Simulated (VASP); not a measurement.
# Ga2Pt (Fm-3m) in VASP: notebook

Runs on Ga2Pt. Level: r2SCAN+D3(BJ). Tasks: single point.

All numbers are computed with VASP 6.6.1; they aren't measurements. Logs are shortened: lines on timing, memory, paths and dates and some standing lists are left out, and cuts for length are marked.

### 1 The cell of the first run

It takes space group Fm-3m (No. 225, cubic). Conventional cell: a = 5.664 Å, b = 5.664 Å, c = 5.664 Å, α = 90.00°, β = 90.00°, γ = 90.00°. Ga (site symmetry -43m) has 4 Pt at 2.45 Å and 6 Ga at 2.83 Å within 3.2 Å. Pt (site symmetry m-3m) has 8 Ga at 2.45 Å within 3.2 Å.

### 2 Single point, r2SCAN+D3(BJ)

POSCAR

```
Ga2Pt
1.0
    0.0000000000      2.8322082775      2.8322082775
    2.8322082775      0.0000000000      2.8322082775
    2.8322082775      2.8322082775      0.0000000000
Ga Pt
2 1
Direct
    0.2500000000      0.2500000000      0.2500000000
    0.7500000000      0.7500000000      0.7500000000
    0.0000000000      0.0000000000      0.0000000000
```

INCAR.step1

```
SYSTEM = Ga2Pt
PREC = Accurate ; ENCUT = 520
ISMEAR = 1 ; SIGMA = 0.1
LREAL = .False. ; LASPH = .True.
NELM = 100 ; NBANDS = 25
GGA = PE ; ALGO = Normal
EDIFF = 1E-4 ; LWAVE = .True.
LCHARG = .False.
```

INCAR.step2

```
SYSTEM = Ga2Pt
PREC = Accurate ; ENCUT = 520
EDIFF = 1E-6 ; ISMEAR = 1
SIGMA = 0.1 ; LREAL = .False.
LASPH = .True. ; NELM = 100
ALGO = Normal ; ISIF = 2
LWAVE = .False. ; LCHARG = .True.
METAGGA = R2SCAN ; LMIXTAU = .True.
IVDW = 12 ; VDW_S6 = 1.0
VDW_S8 = 0.78981345 ; VDW_A1 = 0.49484001
VDW_A2 = 5.73083694 ; LELF = .True.
LVHAR = .True. ; NBANDS = 25
ISTART = 1
```

KPOINTS

```
regular mesh
0
Gamma
  9 9 9
  0 0 0
```

Potentials or basis: VASP PAW PBE potentials, release 64 (Ga_d, Pt).

Launch:

```bash
$ cat potpaw_PBE.64/Ga_d/POTCAR potpaw_PBE.64/Pt/POTCAR > POTCAR
$ cp INCAR.step1 INCAR
$ mpirun -np 1 vasp_std > vasp.out
$ cp INCAR.step2 INCAR
$ mpirun -np 1 vasp_std > vasp.out
```

OUTCAR:

```text
SYSTEM = Ga2Pt
   PREC = Accurate
   ENCUT = 520
   EDIFF = 1E-6
   ISMEAR = 1
   LREAL = .False.
   LASPH = .True.
   NELM = 100
   ISIF = 2
   METAGGA = R2SCAN
   IVDW = 12
   ISTART = 1
 IVDW          = 12

 ion  position               nearest neighbor table
   1  0.250  0.250  0.250-   3 2.45   3 2.45   3 2.45   3 2.45   2 2.83   2 2.83   2 2.83   2 2.83
                             2 2.83   2 2.83
   2  0.750  0.750  0.750-   3 2.45   3 2.45   3 2.45   3 2.45   1 2.83   1 2.83   1 2.83   1 2.83
                             1 2.83   1 2.83
   3  0.000  0.000  0.000-   1 2.45   2 2.45   2 2.45   2 2.45   2 2.45   1 2.45   1 2.45   1 2.45

  LATTYP: Found a face centered cubic cell.
 ALAT       =     5.6644165550

  Lattice vectors:

 A1 = (   0.0000000000,   2.8322082775,   2.8322082775)
 A2 = (   2.8322082775,   0.0000000000,   2.8322082775)
 A3 = (   2.8322082775,   2.8322082775,   0.0000000000)

Analysis of symmetry for initial positions (statically):
=====================================================================
 Subroutine PRICEL returns:
 Original cell was already a primitive cell.

 Routine SETGRP: Setting up the symmetry group for a
 face centered cubic supercell.

 Subroutine GETGRP returns: Found 48 space group operations
 (whereof 48 operations were pure point group operations)
 out of a pool of 48 trial point group operations.

The static configuration has the point symmetry O_h .

Analysis of symmetry for dynamics (positions and initial velocities):
=====================================================================
 Subroutine PRICEL returns:
 Original cell was already a primitive cell.

 Routine SETGRP: Setting up the symmetry group for a
 face centered cubic supercell.

 Subroutine GETGRP returns: Found 48 space group operations
 (whereof 48 operations were pure point group operations)
 out of a pool of 48 trial point group operations.

The dynamic configuration has the point symmetry O_h .

 Subroutine INISYM returns: Found 48 space group operations
 (whereof 48 operations are pure point group operations),
 and found     1 'primitive' translations

----------------------------------------------------------------------------------------

                                     Primitive cell
[... 88 lines left out ...]
   LNONCOLLINEAR =      F non collinear calculations
   LSORBIT =      F    spin-orbit coupling
   LASPH  =      T    aspherical Exc in radial PAW
   ENCUT  =  520.0 eV  38.22 Ry    6.18 a.u.   7.45  7.45  7.45*2*pi/ulx,y,z
   NELM   =    100;   NELMIN=  2; NELMDL=  0     # of ELM steps
   EDIFF  = 0.1E-05   stopping-criterion for ELM
   LREAL  =      F    real-space projection
   EDIFFG = 0.1E-04   stopping-criterion for IOM
   NSW    =      0    number of steps for IOM
   IBRION =     -1    ionic relax: 0-MD 1-quasi-New 2-CG
   NFREE  =      0    steps in history (QN), initial steepest desc. (CG)
   ISIF   =      2    stress and relaxation
   ISYM   =      2    0-nonsym 1-usesym 2-fastsym
   POTIM  = 0.5000    time-step for ionic-motion
   TEBEG  =    0.0;   TEEND  =   0.0 temperature during run
   PSTRESS=    0.0 pullay stress
   NELECT =      36.0000    total number of electrons
   NUPDOWN=      -1.0000    fix difference up-down
   EMIN   =  10.00;   EMAX   =-10.00  energy-range for DOS
   EFERMI =   0.00;   METHOD = LEGACY
   ISMEAR =     1;   SIGMA  =   0.10  broadening in eV -4-tet -1-fermi 0-gaus
   EFERMI_NEDOS =   21; number of points for ismear=-14 and -15
   IALGO  =     38    algorithm
   IMIX   =      4    mixing-type and parameters
     AMIX     =   0.40;   BMIX     =  1.00
     AMIX_MAG =   1.60;   BMIX_MAG =  1.00
  volume/ion in A,a.u.               =      15.15       102.21
  Fermi-wavevector in a.u.,A,eV,Ry     =   1.514865  2.862679 31.222850  2.294815
  Thomas-Fermi vector in A             =   2.624465
   LORBIT       =      0    0 simple, 1 ext, 2 COOP (PROOUT), +10 PAW based schemes
   METAGGA = R2SCAN    functional components
   LHFCALC =     F    Hartree Fock is set to
   AEXX    =    0.0000 exact exchange contribution
   IVDW    =    12    specifies the selected vdW correction
   LEPSILON=     F    determine dielectric tensor
   LRPA    =     F    only Hartree local field effects (RPA)
 non-spin polarized calculation
 Methfessel and Paxton  Order N= 1 SIGMA  =   0.10
  energy-cutoff  :      520.00
  volume of cell :       45.44
 maximum number of plane-waves:      1243
 NGX is ok and might be reduce to    30
   NGX = 15   NGY = 15   NGZ = 15

 number of electron      35.9999984 magnetization

 Free energy of the ion-electron system (eV)
  ---------------------------------------------------
  ext. energy  EPLUGINS =         0.00000000
  ---------------------------------------------------
  free energy    TOTEN  =       -75.80035817 eV

  energy without entropy =      -75.79931535  energy(sigma->0) =      -75.80001056

 E-fermi :   8.8343     XC(G=0): -13.5872

 val. band max:        8.7894912990   @ k =   0.4444   0.3333   0.1111
 cond. band min:       8.8453331364   @ k =  -0.4444   0.2222   0.0000
 fundamental gap:      0.0558418374
 Fermi energy:         8.8342769372

 k-point     1 :       0.0000    0.0000    0.0000
  band No.  band energies     occupation
      1      -7.0731      2.00000
      2      -7.0731      2.00000
      3      -6.9013      2.00000
      4      -6.9013      2.00000
      5      -6.9013      2.00000
      6      -6.6576      2.00000
[... 661 lines left out ...]
     24      20.8797      0.00000
     25      20.9211      0.00000

 [... further k-points ...]

------------------------ aborting loop because EDIFF is reached ----------------------------------------

 Edisp (eV)   -0.70181

 E8    (eV) :    -0.2595

  FORCE on cell =-STRESS in cart. coord.  units (eV):
  Direction    XX          YY          ZZ          XY          YZ          ZX
  --------------------------------------------------------------------------------------
  -------------------------------------------------------------------------------------
  Total       6.97519     6.97519     6.97519    -0.00000    -0.00000    -0.00000
  in kB     245.95797   245.95797   245.95797    -0.00000    -0.00000    -0.00000
  external pressure =      245.96 kB  Pullay stress =        0.00 kB

 VOLUME and BASIS-vectors are now :
 -----------------------------------------------------------------------------
  energy-cutoff  :      520.00
  volume of cell :       45.44
      direct lattice vectors                 reciprocal lattice vectors
     0.000000000  2.832208277  2.832208277    -0.176540689  0.176540689  0.176540689
     2.832208277  0.000000000  2.832208277     0.176540689 -0.176540689  0.176540689
     2.832208277  2.832208277  0.000000000     0.176540689  0.176540689 -0.176540689

 POSITION                                       TOTAL-FORCE (eV/Angst)
 -----------------------------------------------------------------------------------
      1.41610      1.41610      1.41610         0.000000      0.000000      0.000000
      4.24831      4.24831      4.24831        -0.000000     -0.000000     -0.000000
      0.00000      0.00000      0.00000        -0.000000      0.000000     -0.000000
 -----------------------------------------------------------------------------------
    total drift:                               -0.000000     -0.000000      0.000000

  FREE ENERGIE OF THE ION-ELECTRON SYSTEM (eV)
  ---------------------------------------------------
  free  energy   TOTEN  =       -76.5021672996 eV

  energy  without entropy=      -76.5011244747  energy(sigma->0) =      -76.50181969
```

Wall time 78 s (1 thread of Intel Xeon 6975P-C (Granite Rapids), shared host); peak memory 0.19 GiB.

Results:

```yaml
Free_energy: -76.5022 eV
Pressure: 24.6 GPa
Band_gap_on_the_k_mesh: zero (bands 18 and 19 overlap by 8.04 eV)
Dispersion_energy_per_atom: -0.234 eV
```

Caveat: the cell stands under pressure; the PAW data sets were made with another functional, which shifts forces and pressure a little; spin-orbit coupling is left out, which moves the levels of the heavy elements.

### 3 Single point, r2SCAN+D3(BJ)

This run uses another cell than the first one, of 15.83 Å³/atom.

POSCAR

```
Ga2Pt
1.0
    0.0000000000      2.8744862759      2.8744862759
    2.8744862759      0.0000000000      2.8744862759
    2.8744862759      2.8744862759      0.0000000000
Ga Pt
2 1
Direct
    0.2500000000      0.2500000000      0.2500000000
    0.7500000000      0.7500000000      0.7500000000
    0.0000000000      0.0000000000      0.0000000000
```

INCAR.step1

```
  PREC = Accurate
  ENCUT = 520
  ISMEAR = 1
  SIGMA = 0.1
  LREAL = F
  LASPH = T
  NELM = 100
  NBANDS = 25
  GGA = PE
  ALGO = Normal
  EDIFF = 1E-4
  LWAVE = T
  LCHARG = F
```

INCAR.step2

```
  PREC = Accurate
  ENCUT = 520
  EDIFF = 1E-6
  ISMEAR = 1
  SIGMA = 0.1
  LREAL = F
  LASPH = T
  NELM = 100
  ALGO = Normal
  ISIF = 2
  LWAVE = F
  LCHARG = F
  METAGGA = R2SCAN
  LMIXTAU = T
  IVDW = 12
  VDW_S6 = 1.0
  VDW_S8 = 0.78981345
  VDW_A1 = 0.49484001
  VDW_A2 = 5.73083694
  NBANDS = 25
  ISTART = 1
```

KPOINTS

```
regular mesh
0
Gamma
  9 9 9
```

Potentials or basis: VASP PAW PBE potentials, release 64 (Ga_d, Pt).

Launch:

```bash
$ cat potpaw_PBE.64/Ga_d/POTCAR potpaw_PBE.64/Pt/POTCAR > POTCAR
$ cp INCAR.step1 INCAR
$ mpirun -np 1 vasp_std > vasp.out
$ cp INCAR.step2 INCAR
$ mpirun -np 1 vasp_std > vasp.out
```

OUTCAR:

```text
PREC = Accurate
   ENCUT = 520
   EDIFF = 1E-6
   ISMEAR = 1
   LREAL = F
   LASPH = T
   NELM = 100
   ISIF = 2
   METAGGA = R2SCAN
   IVDW = 12
   ISTART = 1
 IVDW          = 12

 ion  position               nearest neighbor table
   1  0.250  0.250  0.250-   3 2.49   3 2.49   3 2.49   3 2.49   2 2.87   2 2.87   2 2.87   2 2.87
                             2 2.87   2 2.87
   2  0.750  0.750  0.750-   3 2.49   3 2.49   3 2.49   3 2.49   1 2.87   1 2.87   1 2.87   1 2.87
                             1 2.87   1 2.87
   3  0.000  0.000  0.000-   2 2.49   2 2.49   2 2.49   1 2.49   1 2.49   1 2.49   2 2.49   1 2.49

  LATTYP: Found a face centered cubic cell.
 ALAT       =     5.7489725518

  Lattice vectors:

 A1 = (   0.0000000000,   2.8744862759,   2.8744862759)
 A2 = (   2.8744862759,   0.0000000000,   2.8744862759)
 A3 = (   2.8744862759,   2.8744862759,   0.0000000000)

Analysis of symmetry for initial positions (statically):
=====================================================================
 Subroutine PRICEL returns:
 Original cell was already a primitive cell.

 Routine SETGRP: Setting up the symmetry group for a
[... 169 lines left out ...]

 E-fermi :   8.2525     XC(G=0): -13.3064

 val. band max:        8.1844560918   @ k =   0.4444   0.3333   0.1111
 cond. band min:       8.2720185665   @ k =  -0.4444   0.2222   0.0000
 fundamental gap:      0.0875624748
 Fermi energy:         8.2525328857

 k-point     1 :       0.0000    0.0000    0.0000
  band No.  band energies     occupation
      1      -7.5651      2.00000
      2      -7.5651      2.00000
      3      -7.4175      2.00000
      4      -7.4175      2.00000
      5      -7.4175      2.00000
      6      -7.1977      2.00000
[... 661 lines left out ...]
     24      19.8772      0.00000
     25      20.1607      0.00000

 [... further k-points ...]

------------------------ aborting loop because EDIFF is reached ----------------------------------------

 Edisp (eV)   -0.67118

 E8    (eV) :    -0.2482

  FORCE on cell =-STRESS in cart. coord.  units (eV):
  Direction    XX          YY          ZZ          XY          YZ          ZX
  --------------------------------------------------------------------------------------
  -------------------------------------------------------------------------------------
  Total       4.20423     4.20423     4.20423     0.00000     0.00000     0.00000
  in kB     141.80321   141.80321   141.80321     0.00000     0.00000     0.00000
  external pressure =      141.80 kB  Pullay stress =        0.00 kB

 VOLUME and BASIS-vectors are now :
 -----------------------------------------------------------------------------
  energy-cutoff  :      520.00
  volume of cell :       47.50
      direct lattice vectors                 reciprocal lattice vectors
     0.000000000  2.874486276  2.874486276    -0.173944125  0.173944125  0.173944125
     2.874486276  0.000000000  2.874486276     0.173944125 -0.173944125  0.173944125
     2.874486276  2.874486276  0.000000000     0.173944125  0.173944125 -0.173944125

 POSITION                                       TOTAL-FORCE (eV/Angst)
 -----------------------------------------------------------------------------------
      1.43724      1.43724      1.43724        -0.000000     -0.000000      0.000000
      4.31173      4.31173      4.31173         0.000000      0.000000     -0.000000
      0.00000      0.00000      0.00000         0.000000      0.000000      0.000000
 -----------------------------------------------------------------------------------
    total drift:                               -0.000000     -0.000000      0.000000

  FREE ENERGIE OF THE ION-ELECTRON SYSTEM (eV)
  ---------------------------------------------------
  free  energy   TOTEN  =       -76.7492337694 eV

  energy  without entropy=      -76.7491515907  energy(sigma->0) =      -76.74920638
```

OSZICAR.step1:

```text
N       E                     dE             d eps       ncg     rms          rms(c)
DAV:   1     0.255436293650E+03    0.25544E+03   -0.17457E+04  1919   0.262E+03
DAV:   2     0.107781697803E+02   -0.24466E+03   -0.23272E+03  1830   0.493E+02
DAV:   3    -0.131348100195E+02   -0.23913E+02   -0.23525E+02  2114   0.124E+02
DAV:   4    -0.136465785215E+02   -0.51177E+00   -0.51098E+00  2004   0.195E+01
DAV:   5    -0.136606454686E+02   -0.14067E-01   -0.14064E-01  2374   0.297E+00    0.103E+01
DAV:   6    -0.133227381046E+02    0.33791E+00   -0.88683E-01  2031   0.774E+00    0.445E+00
DAV:   7    -0.132559672237E+02    0.66771E-01   -0.70649E-02  2464   0.429E+00    0.235E+00
DAV:   8    -0.132367678748E+02    0.19199E-01   -0.26379E-02  2155   0.119E+00    0.242E-01
DAV:   9    -0.132367460346E+02    0.21840E-04   -0.31813E-03  2068   0.878E-01    0.993E-02
DAV:  10    -0.132368487833E+02   -0.10275E-03   -0.34064E-04  1650   0.225E-01    0.247E-02
DAV:  11    -0.132368702075E+02   -0.21424E-04   -0.70101E-05  1307   0.111E-01
   1 F= -.13236870E+02 E0= -.13236895E+02  d E =0.738058E-04
```

It took 78 s on 1 thread of Intel Xeon 6975P-C (Granite Rapids), shared host; peak memory 0.2 GiB.

What came out:

```
Free energy                : -76.7492 eV
Pressure                   : 14.2 GPa
Band gap on the k mesh     : zero (bands 18 and 19 overlap by 7.72 eV)
Dispersion energy per atom : -0.224 eV
```

Caveat: the cell stands under pressure; the PAW data sets were made with another functional, which shifts forces and pressure a little; spin-orbit coupling is left out, which moves the levels of the heavy elements.

### 4 Single point, r2SCAN+D3(BJ)

This run uses another cell than the first one, of 16.52 Å³/atom.

POSCAR

```
Ga2Pt
1.0
    0.0000000000      2.9155559143      2.9155559143
    2.9155559143      0.0000000000      2.9155559143
    2.9155559143      2.9155559143      0.0000000000
Ga Pt
2 1
Direct
    0.2500000000      0.2500000000      0.2500000000
    0.7500000000      0.7500000000      0.7500000000
    0.0000000000      0.0000000000      0.0000000000
```

INCAR.step1

```
SYSTEM = Ga2Pt
PREC     = Accurate       ! precision mode
ENCUT    = 520            ! plane-wave cutoff, eV
ISMEAR   = 1              ! smearing method
SIGMA    = 0.1            ! smearing width, eV
LREAL    = .FALSE.        ! projectors in reciprocal space
LASPH    = .TRUE.         ! aspherical terms in the spheres
NELM     = 100            ! most SCF steps
NBANDS   = 25             ! bands
GGA      = PE             ! functional
ALGO     = Normal         ! electronic algorithm
EDIFF    = 1E-4           ! SCF threshold, eV
LWAVE    = .TRUE.         ! write WAVECAR
LCHARG   = .FALSE.        ! write CHGCAR
```

INCAR.step2

```
SYSTEM = Ga2Pt
PREC     = Accurate       ! precision mode
ENCUT    = 520            ! plane-wave cutoff, eV
EDIFF    = 1E-7           ! SCF threshold, eV
ISMEAR   = 1              ! smearing method
SIGMA    = 0.1            ! smearing width, eV
LREAL    = .FALSE.        ! projectors in reciprocal space
LASPH    = .TRUE.         ! aspherical terms in the spheres
NELM     = 100            ! most SCF steps
ALGO     = Normal         ! electronic algorithm
ISIF     = 2              ! what is computed and relaxed
LWAVE    = .FALSE.        ! write WAVECAR
LCHARG   = .TRUE.         ! write CHGCAR
METAGGA  = R2SCAN         ! meta-GGA
LMIXTAU  = .TRUE.       
IVDW     = 12             ! dispersion correction
VDW_S6   = 1.0          
VDW_S8   = 0.78981345   
VDW_A1   = 0.49484001   
VDW_A2   = 5.73083694   
LELF     = .TRUE.         ! ELF
LVHAR    = .TRUE.       
NBANDS   = 25             ! bands
ISTART   = 1
```

KPOINTS

```
Automatic mesh
0
G
  9 9 9
  0 0 0
```

Launch:

```bash
$ cat potpaw_PBE.64/Ga_d/POTCAR potpaw_PBE.64/Pt/POTCAR > POTCAR
$ cp INCAR.step1 INCAR
$ mpirun -np 1 vasp_std > vasp.out
$ cp INCAR.step2 INCAR
$ mpirun -np 1 vasp_std > vasp.out
```

Run time: 65 s. Hardware: 1 thread of Intel Xeon 6975P-C (Granite Rapids), shared host; peak memory 0.21 GiB.

Results (log left out):

| Property | Result |
| --- | --- |
| Free energy | -76.8767 eV |
| Pressure | 6.0 GPa |
| Band gap on the k mesh | zero (bands 18 and 19 overlap by 7.42 eV) |
| Dispersion energy per atom | -0.214 eV |

Levels at points of the mesh, in eV from the Fermi level:
```
           k point  band 16  band 17  band 18  band 19  band 20  band 21
(0.00, 0.00, 0.00)    -3.78     0.64     5.48     5.48     5.48     5.63
```

Caveat: the cell stands under pressure; the PAW data sets were made with another functional, which shifts forces and pressure a little; spin-orbit coupling is left out, which moves the levels of the heavy elements.

### 5 Summary

| cell | gap on the mesh (eV) | pressure (GPa) |
| --- | --- | --- |
| a = 4.005 Å, angles 60.0°, 3 atoms | none | 24.6 |
| a = 4.065 Å, angles 60.0°, 3 atoms | none | 14.2 |
| a = 4.123 Å, angles 60.0°, 3 atoms | none | 6.0 |

Alike in all rows: task single point; level r2SCAN+D3(BJ); potentials or basis VASP PAW PBE potentials, release 64 (Ga_d, Pt); no spin polarisation; k mesh 9 × 9 × 9; cutoff (eV) 520; smearing methfessel-paxton 0.1 eV.

Caveats: the cell stands under pressure; the PAW data sets were made with another functional, which shifts forces and pressure a little; spin-orbit coupling is left out, which moves the levels of the heavy elements.

Total energies depend on the potentials used, so only differences within one code and one set of settings carry meaning.
